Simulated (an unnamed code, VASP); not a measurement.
# SnS in two plane-wave programs, part 2 of 2

Aim: how closely do two programs agree when they are given the same cell, functional and k mesh? Of the first pair: The structure shown is the start of the unnamed-code relaxation below; VASP solves that cell, so the two are compared at the walk's first step.

VASP 6.6.1 and the unnamed code.

So far: The structure; the unnamed code: relaxation, PBE with D3(BJ); VASP: single point, PBE with D3(BJ), start cell, pair 1.

## 3. VASP: single point, PBE with D3(BJ), start cell, pair 1 (continued)

Level of this step: PBE with D3(BJ); plane waves and PAW (S, Sn_d) (VASP).

Numbers of over 12 decimals in the logs are rounded to 6 here.

Parts of OUTCAR (step 3):

```text
ion  position               nearest neighbor table
   1  0.853  0.250  0.475-   7 2.64   8 2.67   8 2.67   8 3.20   8 3.20
   2  0.647  0.750  0.975-   8 2.64   7 2.67   7 2.67   7 3.20   7 3.20
   3  0.353  0.250  0.025-   5 2.64   6 2.67   6 2.67   6 3.20   6 3.20
   4  0.147  0.750  0.525-   6 2.64   5 2.67   5 2.67   5 3.20   5 3.20
   5  0.118  0.250  0.113-   3 2.64   4 2.67   4 2.67   4 3.20   4 3.20   8 3.44   8 3.44
   6  0.382  0.750  0.613-   4 2.64   3 2.67   3 2.67   3 3.20   3 3.20   7 3.44   7 3.44
   7  0.618  0.250  0.387-   1 2.64   2 2.67   2 2.67   2 3.20   2 3.20   6 3.44   6 3.44
   8  0.882  0.750  0.887-   2 2.64   1 2.67   1 2.67   1 3.20   1 3.20   5 3.44   5 3.44

  LATTYP: Found a simple orthorhombic cell.
 ALAT       =     3.9989020000
 B/A-ratio  =     1.0557725596
 C/A-ratio  =     2.7879752992

 Subroutine GETGRP returns: Found  8 space group operations
 (whereof  2 operations were pure point group operations)

The static configuration has the point symmetry S_2 .
 The point group associated with its full space group is D_2h.

 Found    243 irreducible k-points:

   k-points           NKPTS =    243   k-points in BZ     NKDIM =    243   number of bands    NBANDS=     49

   dimension x,y,z NGX =    80 NGY =   28 NGZ =   28
   dimension x,y,z NGXF=   160 NGYF=   56 NGZF=   56

   ENCUT  =  400.0 eV  29.40 Ry    5.42 a.u.  18.18  6.52  6.88*2*pi/ulx,y,z

   NELECT =      80.0000    total number of electrons

 k-points in reciprocal lattice and weights: Automatic mesh
   0.00000000  0.00000000  0.00000000       0.001
   0.25000000  0.00000000  0.00000000       0.002
   0.50000000  0.00000000  0.00000000       0.001
   0.00000000  0.06250000  0.00000000       0.002
   0.25000000  0.06250000  0.00000000       0.004
   0.50000000  0.06250000  0.00000000       0.002
   0.00000000  0.12500000  0.00000000       0.002
   0.25000000  0.12500000  0.00000000       0.004
   0.50000000  0.12500000  0.00000000       0.002
[...]
0.25000000  0.50000000  0.50000000       0.002
   0.50000000  0.50000000  0.50000000       0.001

 average (electrostatic) potential at core
       1 -84.8773       2 -84.8773       3 -84.8773       4 -84.8774       5-100.3471
       6-100.3471       7-100.3471       8-100.3471

 E-fermi :   6.9785

 k-point     1 :       0.0000    0.0000    0.0000
  band No.  band energies     occupation
    ...
     36       4.3741      2.00000
     37       4.5235      2.00000
     38       5.2565      2.00000
     39       5.7762      2.00000
     40       5.8771      2.00000
     41       7.3341      0.00000
     42       9.6006      0.00000
     43       9.6156      0.00000
     44       9.6925      0.00000
     45      10.0252      0.00000
    ...

 k-point     2 :       0.2500    0.0000    0.0000
  band No.  band energies     occupation
    ...
     36       4.2867      2.00000
     37       4.4580      2.00000
     38       4.6897      2.00000
     39       5.8085      2.00000
     40       5.8811      2.00000
     41       8.0827      0.00000
     42       9.3645      0.00000
     43       9.4333      0.00000
     44       9.8431      0.00000
     45      10.2929      0.00000
    ...

 k-point     3 :       0.5000    0.0000    0.0000
  band No.  band energies     occupation
    ...
     36       4.1808      2.00000
     37       4.2830      2.00000
     38       4.2830      2.00000
     39       5.8622      2.00000
     40       5.8622      2.00000
     41       9.1966      0.00000
     42       9.1966      0.00000
     43       9.3605      0.00000
     44       9.3605      0.00000
     45      10.6764      0.00000
    ...

 Edisp (eV)   -2.80479

  Total       0.21734     0.65564     1.04652     0.00000     0.00000     0.00000
  in kB       1.85002     5.58076     8.90794     0.00000     0.00000     0.00000
  external pressure =        5.45 kB  Pullay stress =        0.00 kB

  energy-cutoff  :      400.00
  volume of cell :      188.23
      direct lattice vectors                 reciprocal lattice vectors
    11.148840000  0.000000000  0.000000000     0.089695430  0.000000000  0.000000000
     0.000000000  3.998902000  0.000000000     0.000000000  0.250068644  0.000000000
     0.000000000  0.000000000  4.221931000     0.000000000  0.000000000  0.236858442

 POSITION                                       TOTAL-FORCE (eV/Angst)
 -----------------------------------------------------------------------------------
      9.50933      0.99973      2.00446        -0.001563      0.000000     -0.062191
      7.21393      2.99918      4.11543         0.001563      0.000000     -0.062191
      3.93491      0.99973      0.10650        -0.001563      0.000000      0.062191
      1.63951      2.99918      2.21747         0.001563      0.000000      0.062191
      1.31886      0.99973      0.47618        -0.039941      0.000000     -0.071859
      4.25556      2.99918      2.58714         0.039941      0.000000     -0.071859
      6.89328      0.99973      1.63479        -0.039941      0.000000      0.071859
      9.82998      2.99918      3.74576         0.039941      0.000000      0.071859
 -----------------------------------------------------------------------------------
    total drift:                                0.001733      0.001022     -0.001317

  FREE ENERGIE OF THE ION-ELECTRON SYSTEM (eV)
  ---------------------------------------------------
  free  energy   TOTEN  =       -38.1339852449 eV

  energy  without entropy=      -38.1339852449  energy(sigma->0) =      -38.13398524

 total charge
# of ion       s       p       d       tot
------------------------------------------
    1        1.354   2.346   0.000   3.700
    2        1.354   2.346   0.000   3.700
    3        1.354   2.346   0.000   3.700
    4        1.354   2.346   0.000   3.700
    5        1.347   0.743  10.011  12.101
    6        1.347   0.743  10.011  12.101
    7        1.347   0.743  10.011  12.101
    8        1.347   0.743  10.011  12.101
--------------------------------------------------
tot         10.805  12.359  40.043  63.207

[... 3 further parts left out ...]
```

The gap is read on the k-mesh alone, so it is an upper bound where the band edges lie off the mesh.

## 4. Differences

Known differences besides the potentials themselves: the cutoff is 420 eV in the unnamed code and 400 eV in VASP. Total energies have different zeros and are not compared.

Forces (eV/Å; atoms numbered as in POSCAR):

| atom | unnamed code x, y, z | VASP x, y, z |
| --- | --- | --- |
| S1 | -0.003, 0.000, -0.057 | -0.002, 0.000, -0.062 |
| S2 | 0.003, 0.000, -0.057 | 0.002, 0.000, -0.062 |
| S3 | -0.003, 0.000, 0.057 | -0.002, 0.000, 0.062 |
| S4 | 0.003, 0.000, 0.057 | 0.002, 0.000, 0.062 |
| Sn5 | -0.037, 0.000, -0.064 | -0.040, 0.000, -0.072 |
| Sn6 | 0.037, 0.000, -0.064 | 0.040, 0.000, -0.072 |
| Sn7 | -0.037, 0.000, 0.064 | -0.040, 0.000, 0.072 |
| Sn8 | 0.037, 0.000, 0.064 | 0.040, 0.000, 0.072 |

The forces differ by 4.0 meV/Å r.m.s., which is 9.4 % of the r.m.s. force of 0.042 eV/Å (both taken over all components).

## 5. The unnamed code: relaxation, PBE with D3(BJ)

This run makes the geometry at which the two programs are then compared. The cell compared in this pair holds 189.36 Å³, against 188.23 Å³ for the pair before.

The structure compared here is the end of the unnamed-code relaxation.

This is the run of step 2 again, met here at its other cell.

## 6. VASP: single point, PBE with D3(BJ), cell relaxed in part, pair 2

The same cell, functional, mesh and smearing now go to VASP, with its own data sets.

Input file INCAR:

```
SYSTEM = SnS
PREC = Accurate
ENCUT = 500
EDIFF = 1E-06
NELM = 120
ISMEAR = 0
SIGMA = 0.02
LREAL = .FALSE.
ALGO = Normal
GGA = PE
IVDW = 12
NBANDS = 49
LORBIT = 11
LWAVE = .FALSE.
LCHARG = .FALSE.
ISIF = 2
LASPH = .TRUE.
GGA_COMPAT = .FALSE.
EFERMI = MIDGAP
KPAR = 2
```

Input file POSCAR:

```
SnS
1.0
   11.1731405858      0.0000000000      0.0000000000
    0.0000000000      4.0141618795      0.0000000000
    0.0000000000      0.0000000000      4.2219309913
S Sn
4 4
Direct
    0.8527908390      0.2500000000      0.4756228741
    0.6472091610      0.7500000000      0.9756228741
    0.3527908390      0.2500000000      0.0243771259
    0.1472091610      0.7500000000      0.5243771259
    0.1187117919      0.2500000000      0.1071228729
    0.3812882081      0.7500000000      0.6071228729
    0.6187117919      0.2500000000      0.3928771271
    0.8812882081      0.7500000000      0.8928771271
```

Input file KPOINTS:

```
Automatic mesh
0
Gamma
4 16 16
0 0 0
```

PAW data sets: S and Sn_d (PBE family, release 64).

Launch:

```sh
$ mpirun -np 2 vasp_std
```

Log:

```text
[... set-up lines as in an earlier step ...]
 entering main loop
       N       E                     dE             d eps       ncg     rms          rms(c)
DAV:   1     0.896628925430E+03    0.89663E+03   -0.36288E+04 25622   0.216E+03
DAV:   2     0.124878075412E+03   -0.77175E+03   -0.74726E+03 23854   0.623E+02
DAV:   3    -0.253514209383E+02   -0.15023E+03   -0.14323E+03 28453   0.211E+02
DAV:   4    -0.362059922143E+02   -0.10855E+02   -0.10669E+02 28404   0.573E+01
[...]
DAV:  12    -0.353505500135E+02    0.14155E-04   -0.72679E-05 31457   0.439E-02    0.125E-02
DAV:  13    -0.353505524520E+02   -0.24385E-05   -0.91357E-06 23102   0.129E-02    0.476E-03
DAV:  14    -0.353505526363E+02   -0.18423E-06   -0.67199E-07 17555   0.571E-03
   1 F= -.38138288E+02 E0= -.38138288E+02  d E =-.104575-126
```

Hardware: 2 MPI ranks of Intel Xeon at 2.80GHz (Skylake/Cascade Lake), shared host.

From OUTCAR (step 6):

```text
 Edisp (eV)   -2.78774

  Total      -0.07560    -0.06274     0.26726     0.00000    -0.00000     0.00000
  in kB      -0.63967    -0.53084     2.26136     0.00000    -0.00000     0.00000
  external pressure =        0.36 kB  Pullay stress =        0.00 kB

 POSITION                                       TOTAL-FORCE (eV/Angst)
 -----------------------------------------------------------------------------------
      9.52835      1.00354      2.00805         0.000266     -0.000000     -0.005122
      7.23136      3.01062      4.11901        -0.000266      0.000000     -0.005122
      3.94178      1.00354      0.10292         0.000266      0.000000      0.005122
      1.64479      3.01062      2.21388        -0.000266      0.000000      0.005122
      1.32638      1.00354      0.45227        -0.001599     -0.000000     -0.005604
      4.26019      3.01062      2.56323         0.001599     -0.000000     -0.005604
      6.91295      1.00354      1.65870        -0.001599      0.000000      0.005604
      9.84676      3.01062      3.76967         0.001599      0.000000      0.005604
 -----------------------------------------------------------------------------------
    total drift:                                0.000000     -0.000000     -0.000000

  FREE ENERGIE OF THE ION-ELECTRON SYSTEM (eV)
  ---------------------------------------------------
  free  energy   TOTEN  =       -38.1382878066 eV

  energy  without entropy=      -38.1382878066  energy(sigma->0) =      -38.13828781

[... 1 part as in an earlier step ...]

[... 2 further parts left out ...]
[key lines of the parts left out:]
E-fermi :   6.8855
```

The run ends at a pressure of 0.04 GPa, with forces up to 0.0058 eV/Å.

## 7. Comparison

What differs besides the data sets and the points named for the pairs above, as far as they apply: the cutoff is 420 eV in the unnamed code and 500 eV in VASP; the unnamed code's pressure holds a Pulay correction, VASP's none. Total energies have different zeros and are not compared.

Both answers:

| quantity | unnamed code | VASP | difference |
| --- | --- | --- | --- |
| pressure (GPa) | 0.08 | 0.04 | +0.05 |
| gap on the k mesh (eV) | 0.670 | 0.672 | -0.002 |

The largest component of a force difference here is 6 meV/Å. A gap on the mesh is an upper bound, since the band edges may lie between its points.

## 8. Outcome

```
r.m.s. force difference (single point, PBE with D3(BJ), start cell, pair 1)                   : 4.0 meV/Å
difference in gap on the k mesh (single point, PBE with D3(BJ), cell relaxed in part, pair 2) : -0.0018 eV
```

**Reading.** The r.m.s. force difference is 4.0 meV/Å (single point, PBE with D3(BJ), start cell, pair 1), within the 12 meV/Å picked in this series as the mark of a large difference. Such differences can come from data sets, numerical settings and the points named under the comparisons, not from the functional's error against experiment.

[Lines on the potential files, build, host, timing and source positions are cut from VASP's logs without a mark.]

[Logs are printed without paths, hosts, clocks, repeated set-up lines and the standing remarks that a program may print on its own settings, such as how far it seeks lower states.]

[Hosts, paths, dates, database ids (printed as entryN), source tags and the programs' standing remarks are cut or masked in the printed files.]

[VASP runs that did not converge can be left out without a line of their own.]
